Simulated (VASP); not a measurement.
# A point defect in Bi2Se3 (Paraguanajuatite), part 2 of 7

How easily does a point defect form in Bi2Se3 (Paraguanajuatite)? The host is relaxed first, then a supercell is run with and without the defect. The start is a cell from a database of measured crystal structures.

VASP 6.6.1, plane waves and PAW; the level of theory is named at each step.

So far. Step 2 (The host at zero pressure): The run ended after 15 ionic steps, 0.047 eV below its first step, once forces and stress met EDIFFG = -0.02. Step 2 (The host at zero pressure): An edge changed by 6 % against the database cell. Without a dispersion term, weakly bound directions of a crystal swell by this much or more. The relaxed cell has a = 4.154, c = 30.424 Å (conventional setting).

### Step 3. Relax the host again, on a new basis

Level of this step: r2SCAN; plane waves and PAW (Bi, Se) (VASP).

The volume changed by more than 5 %, so the plane waves of the start no longer fit; a second relaxation removes that error.

INCAR reads:

```
SYSTEM = Bi2Se3
PREC = Accurate
ENCUT = 350
EDIFF = 1E-06
NELM = 120
ISMEAR = 0
SIGMA = 0.05
LREAL = .FALSE.
ALGO = Normal
METAGGA = R2SCAN
LASPH = .TRUE.
NBANDS = 20
LORBIT = 11
LWAVE = .FALSE.
LCHARG = .FALSE.
KPAR = 4
IBRION = 2
NSW = 30
ISIF = 3
EDIFFG = -0.02
POTIM = 0.4
```

POSCAR reads:

```
Bi2Se3
1.0
    2.0770736325      1.1991990208     10.1413249447
   -2.0770736325      1.1991990208     10.1413249447
    0.0000000000     -2.3983980417     10.1413249447
Bi Se
2 3
Direct
    0.6031055953      0.6031055953      0.6031055953
    0.3968944047      0.3968944047      0.3968944047
    0.7813364903      0.7813364903      0.7813364903
    0.2186635097      0.2186635097      0.2186635097
    0.0000000000      0.0000000000      0.0000000000
```

KPOINTS reads:

```
Automatic mesh
0
Gamma
5 5 5
0 0 0
```

The projector-augmented-wave data sets are Bi and Se (PBE family, release 64).

On the command line:

```console
$ mpirun -np 4 vasp_std
```

Output:

```text
[banner, memory and clock lines left out]
running    4 mpi-ranks, on    1 nodes
 distrk:  each k-point on    1 cores,    4 groups
 distr:  one band on    1 cores,    1 groups

 POSCAR found type information on POSCAR BiSe
 POSCAR found :  2 types and       5 ions
 [... a notice as in an earlier step ...]

 LDA part: xc-table for (None), standard interpolation
 POSCAR, INCAR and KPOINTS ok, starting setup
 FFT: planning ... GRIDC
 FFT: planning ... GRID_SOFT
 FFT: planning ... GRID
 WAVECAR not read
 entering main loop
       N       E                     dE             d eps       ncg     rms          rms(c)
DAV:   1    -0.320026588294E+02   -0.32003E+02   -0.87253E+03   760   0.856E+02
DAV:   2    -0.156736932609E+03   -0.12473E+03   -0.12112E+03  1028   0.158E+02
DAV:   3    -0.167038775610E+03   -0.10302E+02   -0.10181E+02   896   0.496E+01
DAV:   4    -0.167291480847E+03   -0.25271E+00   -0.25185E+00  1048   0.814E+00
DAV:   5    -0.167295241174E+03   -0.37603E-02   -0.37595E-02   908   0.880E-01    0.668E+00
DAV:   6    -0.161957682635E+03    0.53376E+01   -0.35465E+00   856   0.937E+00    0.440E+00
DAV:   7    -0.162074520512E+03   -0.11684E+00   -0.58998E-01   892   0.408E+00    0.271E+00
DAV:   8    -0.162113526264E+03   -0.39006E-01   -0.98459E-02   884   0.164E+00    0.774E-01
DAV:   9    -0.162115527328E+03   -0.20011E-02   -0.54194E-03   944   0.664E-01    0.244E-01
DAV:  10    -0.162116068072E+03   -0.54074E-03   -0.28297E-03   804   0.281E-01    0.109E-01
DAV:  11    -0.162116108759E+03   -0.40687E-04   -0.30825E-04   912   0.119E-01    0.387E-02
DAV:  12    -0.162116138498E+03   -0.29740E-04   -0.10254E-04   848   0.723E-02    0.116E-02
DAV:  13    -0.162116142692E+03   -0.41932E-05   -0.14529E-05   828   0.252E-02    0.840E-03
DAV:  14    -0.162116143074E+03   -0.38235E-06   -0.79553E-07   460   0.592E-03
   1 F= -.16211614E+03 E0= -.16211614E+03  d E =-.162116E+03
 curvature:   0.00 expect dE= 0.000E+00 dE for cont linesearch  0.000E+00
 trial: gam= 0.00000 g(F)=  0.278E-04 g(S)=  0.537E-04 ort = 0.000E+00 (trialstep = 0.100E+01)
 search vector abs. value=  0.815E-04
 reached required accuracy - stopping structural energy minimisation
```

Elapsed: 98 s, on 4 MPI ranks of Intel Xeon 6975P-C (Granite Rapids), shared host; peak memory 2.4 GiB.

From OUTCAR (step 3):

```text
  LATTYP: Found a trigonal (rhomboedric) cell.
 ALAT       =    10.4210740713
 COS(alpha) =     0.9205472716

The static configuration has the point symmetry D_3d.

 Found     19 irreducible k-points:

   dimension x,y,z NGX =    64 NGY =   64 NGZ =   64
   dimension x,y,z NGXF=   128 NGYF=  128 NGZF=  128

   ENCUT  =  350.0 eV  25.72 Ry    5.07 a.u.  15.90 15.90 15.90*2*pi/ulx,y,z

   NELECT =      28.0000    total number of electrons

 E-fermi :   3.4750

 k-point     1 :       0.0000    0.0000    0.0000
  band No.  band energies     occupation
    ...
     10       1.7449      2.00000
     11       1.7449      2.00000
     12       2.2353      2.00000
     13       2.2353      2.00000
     14       3.2253      2.00000
     15       4.0974      0.00000
     16       5.2387      0.00000
     17       5.2387      0.00000
     18       5.9076      0.00000
     19       6.3981      0.00000
    ...

 k-point     2 :       0.2000    0.0000    0.0000
  band No.  band energies     occupation
    ...
     10       1.3758      2.00000
     11       2.1244      2.00000
     12       2.2341      2.00000
     13       2.2912      2.00000
     14       2.8882      2.00000
     15       5.0282      0.00000
     16       5.6291      0.00000
     17       5.8358      0.00000
     18       6.2872      0.00000
     19       6.7821      0.00000
    ...

  Total        0.0589153      0.0589153      0.0044301      0.0000000     -0.0000000      0.0000000
  in kB        0.6228014      0.6228014      0.0468309      0.0000000     -0.0000000      0.0000000
  external PRESSURE =       0.4308112 kB  Pullay stress =       0.0000000 kB

 POSITION                                       TOTAL-FORCE (eV/Angst)
 -----------------------------------------------------------------------------------
      0.00000     -0.00000     18.34887         0.000000      0.000000     -0.014881
      0.00000     -0.00000     12.07511         0.000000     -0.000000      0.014881
      0.00000     -0.00000     23.77136         0.000000     -0.000000      0.011766
      0.00000     -0.00000      6.65261         0.000000      0.000000     -0.011766
      0.00000      0.00000      0.00000         0.000000      0.000000      0.000000
 -----------------------------------------------------------------------------------
    total drift:                               -0.000000     -0.000000     -0.000000

  FREE ENERGIE OF THE ION-ELECTRON SYSTEM (eV)
  ---------------------------------------------------
  free  energy   TOTEN  =      -162.1161430739 eV

  energy  without entropy=     -162.1161430739  energy(sigma->0) =     -162.11614307

 total charge
# of ion       s       p       d       tot
------------------------------------------
    1        1.782   1.463   0.153   3.397
    2        1.782   1.463   0.153   3.397
    3        1.482   2.318   0.020   3.820
    4        1.482   2.318   0.020   3.820
    5        1.465   2.383   0.020   3.868
--------------------------------------------------
tot          7.993   9.945   0.365  18.303

[... 4 parts as in an earlier step ...]

[... 7 further parts left out ...]
```

CONTCAR:

```
Bi2Se3
   1.00000000000000
     2.0770736324999999    1.1991990208000001   10.1413249446999991
    -2.0770736324999999    1.1991990208000001   10.1413249446999991
     0.0000000000000000   -2.3983980417000001   10.1413249446999991
  Bi              Se
     2     3
Direct
     0.6031055953000006    0.6031055953000006    0.6031055953000006
     0.3968944046999994    0.3968944046999994    0.3968944046999994
     0.7813364902999993    0.7813364902999993    0.7813364902999993
     0.2186635097000007    0.2186635097000007    0.2186635097000007
     0.0000000000000000    0.0000000000000000    0.0000000000000000
```

Little changed from the start: no atom moved by 0.005 Å and no cell edge by 0.1 %.

Numbers from this step:

* electronic cycles: 14
* free energy (TOTEN): -162.1161 eV
* gap on the k-mesh: 0.8721 eV
* least direct gap on the k-mesh: 0.8721 eV

The start already met the threshold, so nothing moved.

(Part 2 of 7 ends here.)

[Lines on the potential files, build, host, timing and source positions are cut from VASP's logs without a mark.]

[Logs are printed without paths, hosts, clocks, repeated set-up lines and the standing remarks that a program may print on its own settings, such as how far it seeks lower states.]

[Hosts, paths, dates, database ids (printed as entryN), source tags and the programs' standing remarks are cut or masked in the printed files.]

[In band tables of VASP the shares of atoms and orbitals are scaled to a sum of 1 inside the atoms' spheres.]

[Runs that stopped without an error message from VASP are left out.]
